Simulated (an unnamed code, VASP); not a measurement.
**Cross-check of TaCl2O between VASP and the unnamed code**

One calculation is typed for both programs; each brings its own data sets. How far apart do they land? Of the first pair: The structure shown is the start of the unnamed-code relaxation below; VASP solves that cell, so the two are compared at the walk's first step.

Method: plane waves, with VASP 6.6.1 beside it; PBE, in the unnamed code.

### 1. Starting point

The cell holds 4 atoms: 1 Ta, 2 Cl and 1 O. Cell: a = 3.645 Å, b = 3.774 Å, c = 30.700 Å, α = 90.0°, β = 90.0°, γ = 90.0°. Vacuum lies along c. The height across the vacuum is the one that the program set for its solve, not the one typed.

### 2. The unnamed code: relaxation, PBE

The unnamed code runs on its default PAW (the set named soft_2) files.

The two programs are compared at the cell with which this relaxation starts, whose forces are those of its first step.

input.yaml

```yaml
crystal:
  lattice:
    - [3.64513076, 0.0, 0.0]
    - [0.0, 3.7738977, 0.0]
    - [0.0, 0.0, 19.32939532]
  atoms:
    - { symbol: Ta, position: [0.5, 0.0, 0.5] }
    - { symbol: Cl, position: [0.0, 0.0, 0.58923766] }
    - { symbol: Cl, position: [0.0, 0.0, 0.41076234] }
    - { symbol: O, position: [0.5, 0.5, 0.5] }
  periodic: [true, true, false]
kpoints:
  mp_grid: { grid: [7, 7, 1] }
scf:
  occupations: { method: fermi_dirac, width: 0.05 }
hamiltonian:
  xc: pbe
  pseudopotentials: { kind: paw }
output:
  forces: true
  stress: true
relax:
  f_tol: 0.02
  max_steps: 50
  cell: {}
```

The run is started by

```
> dft run input.yaml --threads 4 --pin off --max-ram 8192MiB --backend cpu --events-out ev --progress --plain --runs-dir out
```

Numbers of over 12 decimals in the logs are rounded to 6 here.

The log of the run:

```text
Warning: crystal.periodic: the lattice vector that does not repeat stood 0.000° off the slab's normal, 19.329 Å along it as the deck builds it. The run solves the slab on a vector along the normal, 30.700 Å long, with every atom where it was (on the deck's vector they left 15.88 Å outside them, and the widest stretch free of ions among them is 1.72 Å). A fractional position that the run reports is one of the run's ce [...]
crystal.periodic: the lattice vector that does not repeat stood 0.000° off the slab's normal, 19.329 Å along it as the deck builds it. The run solves the slab on a vector along the normal, 30.700 Å long, with every atom where it was (on the deck's vector they left 15.88 Å outside them, and the widest stretch free of ions among them is 1.72 Å). A fractional position that the run reports is one of the run's cell, which [...]
Engine: dft, x86_64-unknown-linux-gnu
Pseudopotentials: kind: paw
Pseudopotential: Ta, paw, valence charge 13, recommended cutoff 420 eV (normal), Ta.paw
Pseudopotential: Cl, paw, valence charge 7, recommended cutoff 420 eV (normal), Cl.paw
Pseudopotential: O, paw, valence charge 6, recommended cutoff 420 eV (normal), O.paw
Functional definition: PBE
  parameter kappa = 0.804
  parameter beta = 0.066725
  exchange = pbe_x(kappa = kappa, mu = beta*pi^2/3)
  correlation = pbe_c(beta = beta)
Crystal: 4 atoms, lattice volume = 422.315 Å³
Basis set: ecut = 420 eV, 8219 PW (Γ), exchange–correlation on 50×54×432 points (8 copies of the dense FFT grid, shifted against one another)
Bands: 21, of which v1, the nominal top of the filled ones, is band 17 counted from 1 (16 counted from 0)
Symmetry: 8 space group operations
Space group: Pmmm (ITA 47), of the structure as read, at distance tolerance 7.5e-5 Å
k-points: 16 of 49
Non-local potential: Ta, projectors of the file, l = 0: 3, l = 1: 2, l = 2: 2, l = 3: 1
Non-local potential: Cl, projectors of the file, l = 0: 2, l = 1: 2, l = 2: 2
Non-local potential: O, projectors of the file, l = 0: 2, l = 1: 2, l = 2: 1
PAW form: soft (Blöchl's): semilocal exchange-correlation on the pseudo side does not see the compensation charge
PAW one-centre angular grid: Ta, 590 points (default); XC on 64 Gauss nodes
PAW one-centre angular grid: Cl, 110 points (default); XC on 64 Gauss nodes
PAW one-centre angular grid: O, 110 points (default); XC on 64 Gauss nodes
Initial density: superposition of atomic densities (neutral atoms: chi_scale 0, normalization atom), corrected by the library's trained network
Initial wavefunctions: pseudopotential atomic-orbital guess
Functional: x = pbe(κ = 0.804, μ = 0.219515), c = pbe(β = 0.066725)
SCF iter   1: F=—  HF=-12663.159607 eV  |F-HF|=—  |Δ(HF+E_count)|=         —  Δρ=4.35e-3  dr2=6.89e-2  ethr=1.77e-3  ⟨swp⟩=11.8  Hψ=2544  notcnv=0
[...]
SCF iter   2: F=—  HF=-12663.486883 eV  |F-HF|=—  |Δ(HF+E_count)|=   6.26e-3  Δρ=3.04e-3  dr2=3.89e-2  ethr=4.77e-5  ⟨swp⟩=2.9  Hψ=738  notcnv=0  recentre
SCF iter   3: F=—  HF=-12663.478856 eV  |F-HF|=—  |Δ(HF+E_count)|=   8.03e-3  Δρ=1.16e-3  dr2=5.25e-3  ethr=4.77e-5  ⟨swp⟩=2.9  Hψ=811  notcnv=0  defer=2
SCF iter   4: F=—  HF=-12663.477948 eV  |F-HF|=—  |Δ(HF+E_count)|=   9.08e-4  Δρ=2.01e-4  dr2=9.03e-5  ethr=1.59e-5  ⟨swp⟩=2.5  Hψ=600  notcnv=0  defer=2
SCF iter   5: F=—  HF=-12663.477489 eV  |F-HF|=—  |Δ(HF+E_count)|=   4.60e-4  Δρ=4.62e-5  dr2=4.95e-6  ethr=2.74e-7  ⟨swp⟩=3.2  Hψ=710  notcnv=0  defer=2
SCF iter   6: F=-12663.477494 eV  HF=-12663.477494 eV  |F-HF|=6.96e-7  |Δ(HF+E_count)|=   4.97e-6  Δρ=1.18e-5  dr2=2.90e-7  ethr=1.21e-9  ⟨swp⟩=5.4  Hψ=2081  notcnv=0
SCF 3 converged in 6 iterations: F = -12663.477494 eV  dr2 = 2.90e-7
relax step   3: F+E_penalty+E_count = -12663.47749428 eV  Δ(F+E_penalty+E_count) = -1.002e-1 eV  max|allowed force component| = 8.776e-2 eV/Å  Δτ_max = 0.0469 Å  P = -0.878 N/m  Ω = 392.054 Å³  energy of the carried Pulay correction = +5.769e-3 eV  fix = [c, alpha, beta]  reactions: c +0.000 N/m  (6 SCF iters, dr2 threshold 4.00e-7 eV, accepted)
[...]
relax step   4: F+E_penalty+E_count = -12663.48476969 eV  Δ(F+E_penalty+E_count) = -7.275e-3 eV  max|allowed force component| = 7.618e-3 eV/Å  Δτ_max = 0.0155 Å  P = -0.002 N/m  Ω = 383.901 Å³  energy of the carried Pulay correction = +7.398e-3 eV  fix = [c, alpha, beta]  reactions: c +0.000 N/m  (6 SCF iters, dr2 threshold 4.00e-7 eV, accepted)
[...]
relax step   5: F+E_penalty+E_count = -12663.48551303 eV  Δ(F+E_penalty+E_count) = -7.433e-4 eV  max|allowed force component| = 6.145e-3 eV/Å  Δτ_max = 0.0068 Å  P = +0.013 N/m  Ω = 385.471 Å³  energy of the carried Pulay correction = +7.082e-3 eV  fix = [c, alpha, beta]  reactions: c +0.000 N/m  (5 SCF iters, dr2 threshold 1.99e-7 eV, accepted)
[...]
relax step   6: F+E_penalty+E_count = -12663.48346575 eV  Δ(F+E_penalty+E_count) = +2.047e-3 eV  max|allowed force component| = 6.360e-3 eV/Å  Δτ_max = 0.0000 Å  P = -0.028 N/m  Ω = 385.471 Å³  fix = [c, alpha, beta]  reactions: c +0.000 N/m  stress off target by 3.89e-2 N/m on what of the cell is left free  SCF on the basis re-selected at this cell (its energy is not comparable with the rows above)  (8 SCF iters)
basis re-selected at this cell: Δ(F+E_penalty+E_count) = +2.047e-3 eV, ΔP = -0.041 N/m vs the last step (what re-selecting the basis moved, of the pressure what is left beyond the Pulay correction that the steps carried, after the strain that the cell walked since its last selection, with what the two solves' SCF thresholds leave and, on support functions, any second-order correction that the steps lacked; it is no measure of the basis error at this ecutwfc). The dense FFT grid was sized anew with the basis: this SCF ran on 24×27×216 points, the steps before it on 25×27×216, so part of this shift can come from that change (see relax.cell in the input reference). [rest of the remark cut]
SCF converged after 8 iterations
Free energy (F): -12663.483466 eV
Harris-Foulkes:  -12663.483466 eV  (|F-HF|=1.82e-12)
Internal energy: -12663.478236 eV  (E = F + TS)
E sigma→0 (E₀):  -12663.480851 eV
Entropy (-TS):   -0.005229 eV (-1.307 meV/atom)
Fermi energy:    -4.492920 eV
--- Per-component energies (eV) ---
  E_band       = -705.406644
  E_kinetic    = 860.314393
  E_local      = -50186.514512  (includes V_loc(G=0)·N_el)
  E_nonlocal   = 118.914559
  E_hartree    = 24592.006178
  E_xc         = -504.788992
  E_vxc        = -539.924922  (∫ρ·V_xc dr)
  E_paw        = -9873.093238  (= ΣΔE_a)
  E_vpaw       = -142.211283  (= ΣTr[D̂ρ^β])
  E_aug_tail   = 0.002746  (compensation charges beyond the density's cutoff)
  E_ewald      = 22329.680630
  E_smearing   = -0.005229  (= −TS)
  E_closure    = 0.000000  (closes the sum)
  Σ components = -12663.483466   (vs F -12663.483466, Δ=0.00e0)
--- Forces (eV/Å), atoms counted from 1 ---
  atom   1  Ta     0.00000000     0.00000000     0.00000000
  atom   2  Cl    -0.00000000     0.00000000     0.00635978
  atom   3  Cl    -0.00000000     0.00000000    -0.00635978
  atom   4  O      0.00000000     0.00000000     0.00000000
  max |Σ_I F_I| component: 8.39e-28 eV/Å
--- 2D stress c σ (N/m, compression-positive) ---
       -0.038945      -0.000000       0.000000
       -0.000000      -0.016498       0.000000
        0.000000       0.000000       0.000000
  P = ½ c Tr σ = -0.0277 N/m
--- Relaxed structure (5 steps of the walk, 5 accepted, 1 SCFs on fresh bases) ---
  F+E_penalty+E_count = -12663.48346575 eV   max|allowed force component| = 6.360e-3 eV/Å   (the final SCF, on the basis selected at the relaxed cell)
  cell:  # Å, volume = 385.4711 Å³
    - [3.244458, 0.0, 0.0]
    - [0.0, 3.870049, 0.0]
    - [0.0, 0.0, 30.699640]
  atoms:
    - { symbol: Ta, position: [0.5, 0.0, 0.314815] }
    - { symbol: Cl, position: [0.0, 0.0, 0.376146] }
    - { symbol: Cl, position: [0.0, 0.0, 0.253484] }
    - { symbol: O, position: [0.5, 0.5, 0.314815] }
```

Wall time 5 s (4 threads of AMD EPYC 9R45 (Zen 5), shared host); peak memory 0.77 GiB.

In the SCF lines HF is the Harris–Foulkes energy and dr2 the Hartree energy of the density residual, in eV; the loop may stop once dr2 is under the threshold and the program's other checks hold. Hψ counts applications of the Hamiltonian.

### 3. VASP: single point, PBE, start cell, pair 1

The same cell, functional, mesh and smearing now go to VASP, with its own data sets.

Lines of VASP's logs that name or quote its potential files are left out.

INCAR

```
SYSTEM = TaCl2O
PREC = Accurate
ENCUT = 520
EDIFF = 1E-06
NELM = 120
ISMEAR = -1
SIGMA = 0.05
LREAL = .FALSE.
ALGO = Normal
GGA = PE
NBANDS = 21
LASPH = .TRUE.
LORBIT = 11
LWAVE = .FALSE.
LCHARG = .FALSE.
ISIF = 2
LDIPOL = .TRUE.
IDIPOL = 3
DIPOL = 0.5 0.5 0.315
LVHAR = .TRUE.
GGA_COMPAT = .FALSE.
NELMDL = -8
```

POSCAR

```
TaCl2O
1.0
    3.6451310000      0.0000000000      0.0000000000
    0.0000000000      3.7738980000      0.0000000000
    0.0000000000      0.0000000000     30.6996400000
Ta Cl O
1 2 1
Direct
    0.4999998628      0.0000000000      0.3148147014
    0.0000000000      0.0000000000      0.3710013538
    0.0000000000      0.0000000000      0.2586280491
    0.4999998628      0.5000000000      0.3148147014
```

KPOINTS

```
Automatic mesh
0
Gamma
7 7 1
0 0 0
```

Potentials, in the order of the species: Ta_pv, Cl and O (PBE family, release 64).

The run is started by

```
> mpirun -np 1 vasp_std
```

The log of the run:

```text
[banner, memory and clock lines left out]
running    1 mpi-ranks, on    1 nodes
 distrk:  each k-point on    1 cores,    1 groups
 distr:  one band on    1 cores,    1 groups

 POSCAR found type information on POSCAR TaClO
 POSCAR found :  3 types and       4 ions
 LDA part: xc-table for (Slater+PW92), standard interpolation
 POSCAR, INCAR and KPOINTS ok, starting setup
 FFT: planning ... GRIDC
 FFT: planning ... GRID_SOFT
 FFT: planning ... GRID
 WAVECAR not read
 entering main loop
       N       E                     dE             d eps       ncg     rms          rms(c)
DAV:   1     0.252931812462E+03    0.25293E+03   -0.12227E+04   832   0.104E+03
DAV:   2     0.135835222833E+02   -0.23935E+03   -0.23131E+03  1001   0.220E+02
DAV:   3    -0.298488759297E+02   -0.43432E+02   -0.43112E+02   830   0.100E+02
DAV:   4    -0.312534326182E+02   -0.14046E+01   -0.13794E+01   889   0.202E+01
DAV:   5    -0.312816032034E+02   -0.28171E-01   -0.28020E-01   874   0.276E+00
DAV:   6    -0.312822363161E+02   -0.63311E-03   -0.63230E-03   916   0.400E-01
DAV:   7    -0.312822551787E+02   -0.18863E-04   -0.18859E-04   877   0.627E-02
DAV:   8    -0.312822559230E+02   -0.74439E-06   -0.74421E-06   942   0.123E-02    0.256E+01
DAV:   9    -0.275079622995E+02    0.37743E+01   -0.17235E+01   767   0.288E+01    0.109E+01
DAV:  10    -0.273985563148E+02    0.10941E+00   -0.11709E+00   762   0.835E+00    0.615E+00
DAV:  11    -0.273604174206E+02    0.38139E-01   -0.22636E-01   822   0.385E+00    0.648E-01
DAV:  12    -0.273567779532E+02    0.36395E-02   -0.26222E-02   792   0.126E+00    0.377E-01
DAV:  13    -0.273565248297E+02    0.25312E-03   -0.14895E-03   852   0.278E-01    0.205E-01
DAV:  14    -0.273562499688E+02    0.27486E-03   -0.91343E-04   787   0.203E-01    0.686E-02
[...]
DAV:  21    -0.273565985092E+02   -0.37961E-04   -0.30504E-06   755   0.818E-03    0.673E-03
DAV:  22    -0.273566175549E+02   -0.19046E-04   -0.52477E-07   566   0.356E-03    0.554E-03
DAV:  23    -0.273566309809E+02   -0.13426E-04   -0.46713E-07   575   0.233E-03    0.127E-03
DAV:  24    -0.273566359252E+02   -0.49443E-05   -0.16410E-07   558   0.156E-03    0.452E-04
DAV:  25    -0.273566389964E+02   -0.30712E-05   -0.76705E-08   506   0.878E-04    0.187E-04
DAV:  26    -0.273566402869E+02   -0.12905E-05   -0.40786E-08   506   0.569E-04    0.372E-04
DAV:  27    -0.273566412920E+02   -0.10051E-05   -0.29445E-08   501   0.487E-04    0.119E-04
DAV:  28    -0.273566416309E+02   -0.33896E-06   -0.16849E-08   496   0.449E-04
   1 F= -.27356642E+02 E0= -.27352216E+02  d E =-.885076E-02
```

Hardware: 1 MPI rank of Intel Xeon Platinum 8488C (Sapphire Rapids), shared host.

[end of part 1 of 2]

[Lines on the potential files, build, host, timing and source positions are cut from VASP's logs without a mark.]

[Logs are printed without paths, hosts, clocks, repeated set-up lines and the standing remarks that a program may print on its own settings, such as how far it seeks lower states.]

[Hosts, paths, dates, database ids (printed as entryN), source tags and the programs' standing remarks are cut or masked in the printed files.]

[VASP runs that did not converge can be left out without a line of their own.]
